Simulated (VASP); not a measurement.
A run of VASP 6.6.1:

File INCAR:

```
SYSTEM = HfTe2
PREC = Accurate ; ENCUT = 520
EDIFF = 1E-6 ; ISMEAR = 0
SIGMA = 0.03 ; LREAL = .False.
LASPH = .True. ; NELM = 80
ALGO = Fast ; ISIF = 2
LWAVE = .False. ; LCHARG = .False.
MAGMOM = 0 0 0 0 0 0 0 0 0 0 0 0 0 0 0 0 0 0 ; LORBIT = 11
LSORBIT = .True. ; GGA_COMPAT = .False.
LMAXMIX = 4 ; LDIPOL = .True.
IDIPOL = 3 ; DIPOL = 0.5 0.5 0.500
GGA = PE ; IVDW = 12
NBANDS = 62 ; LVHAR = .True.
LVACPOTAV = .True. ; KPAR = 2
```

The input KPOINTS:

```
Automatic mesh
0
Gamma
  9 9 1
  0 0 0
```

File POSCAR:

```
HfTe2                                   
1.0
    3.8985315461      0.0000000001      0.0000000000
   -1.9492657779      3.3762273545      0.0000000000
    0.0000000000      0.0000000000     28.5105784500
  Te              Hf            
     4     2
Direct
     0.6666666699999979    0.3333333400000029    0.3213385774854323
     0.3333333300000021    0.6666666599999971    0.4468650069044824
     0.6666666699999979    0.3333333400000029    0.5531349930955175
     0.3333333300000021    0.6666666599999971    0.6786614225145675
     0.0000000000000000    0.0000000000000000    0.3843254094028929
     0.0000000000000000    0.0000000000000000    0.6156745905971144
```

Contents of KPOINTS_OPT:

```
explicit points
67
Reciprocal
 0.0000000000  0.0000000000  0.0000000000 1
 0.0357142900  0.0000000000  0.0000000000 1
 0.0714285700  0.0000000000  0.0000000000 1
 0.1071428600  0.0000000000  0.0000000000 1
 0.1428571400  0.0000000000  0.0000000000 1
 0.1785714300  0.0000000000  0.0000000000 1
 0.2142857100  0.0000000000  0.0000000000 1
 0.2500000000  0.0000000000  0.0000000000 1
 0.2857142900  0.0000000000  0.0000000000 1
 0.3214285700  0.0000000000  0.0000000000 1
 0.3571428600  0.0000000000  0.0000000000 1
 0.3928571400  0.0000000000  0.0000000000 1
 0.4285714300  0.0000000000  0.0000000000 1
 0.4642857100  0.0000000000  0.0000000000 1
 0.5000000000  0.0000000000  0.0000000000 1
 0.4791666700  0.0416666700  0.0000000000 1
 0.4583333300  0.0833333300  0.0000000000 1
 0.4375000000  0.1250000000  0.0000000000 1
 0.4166666700  0.1666666700  0.0000000000 1
 0.3958333300  0.2083333300  0.0000000000 1
 0.3750000000  0.2500000000  0.0000000000 1
 0.3541666700  0.2916666700  0.0000000000 1
 0.3333333300  0.3333333300  0.0000000000 1
 0.3137254900  0.3137254900  0.0000000000 1
 0.2941176500  0.2941176500  0.0000000000 1
 0.2745098000  0.2745098000  0.0000000000 1
 0.2549019600  0.2549019600  0.0000000000 1
 0.2352941200  0.2352941200  0.0000000000 1
 0.2156862700  0.2156862700  0.0000000000 1
 0.1960784300  0.1960784300  0.0000000000 1
 0.1764705900  0.1764705900  0.0000000000 1
 0.1568627500  0.1568627500  0.0000000000 1
 0.1372549000  0.1372549000  0.0000000000 1
 0.1176470600  0.1176470600  0.0000000000 1
 0.0980392200  0.0980392200  0.0000000000 1
 0.0784313700  0.0784313700  0.0000000000 1
 0.0588235300  0.0588235300  0.0000000000 1
 0.0392156900  0.0392156900  0.0000000000 1
 0.0196078400  0.0196078400  0.0000000000 1
 0.0000000000  0.0000000000  0.0000000000 1
 0.0000000000  0.0000000000  0.0000000000 1
 0.0076249200 -0.0038124600  0.0000000000 1
-0.0076249200  0.0038124600  0.0000000000 1
 0.0222393600 -0.0111196800  0.0000000000 1
-0.0222393600  0.0111196800  0.0000000000 1
-0.0000000000  0.0066033800  0.0000000000 1
 0.0000000000 -0.0066033800  0.0000000000 1
-0.0000000000  0.0192598500  0.0000000000 1
 0.0000000000 -0.0192598500  0.0000000000 1
 0.5000000000  0.0000000000  0.0000000000 1
 0.5076249200 -0.0038124600  0.0000000000 1
 0.4923750800  0.0038124600  0.0000000000 1
 0.5222393600 -0.0111196800  0.0000000000 1
 0.4777606400  0.0111196800  0.0000000000 1
 0.5000000000  0.0066033800  0.0000000000 1
 0.5000000000 -0.0066033800  0.0000000000 1
 0.5000000000  0.0192598500  0.0000000000 1
 0.5000000000 -0.0192598500  0.0000000000 1
 0.3333333300  0.3333333300  0.0000000000 1
 0.3409582500  0.3295208700  0.0000000000 1
 0.3257084100  0.3371457900  0.0000000000 1
 0.3555726900  0.3222136500  0.0000000000 1
 0.3110939700  0.3444530100  0.0000000000 1
 0.3333333300  0.3399367100  0.0000000000 1
 0.3333333300  0.3267299500  0.0000000000 1
 0.3333333300  0.3525931800  0.0000000000 1
 0.3333333300  0.3140734800  0.0000000000 1
```

Potentials or basis: VASP PAW PBE potentials, release 64 (Te, Hf_pv).

Launch:

```sh
$ cat potpaw_PBE.64/Te/POTCAR potpaw_PBE.64/Hf_pv/POTCAR > POTCAR
$ mpirun -np 2 vasp_ncl > vasp.out
```

Hardware: 2 MPI ranks on Intel(R) Xeon(R) Platinum 8559C (Emerald Rapids), with other jobs on the host.

**Question.** Estimate the wall time of this run.

**Answer.** Wall time 24 min on 2 MPI ranks on Intel(R) Xeon(R) Platinum 8559C (Emerald Rapids) (shared host), peak memory 1.4 GiB a rank. Counts: scf iterations 82, k points 12.
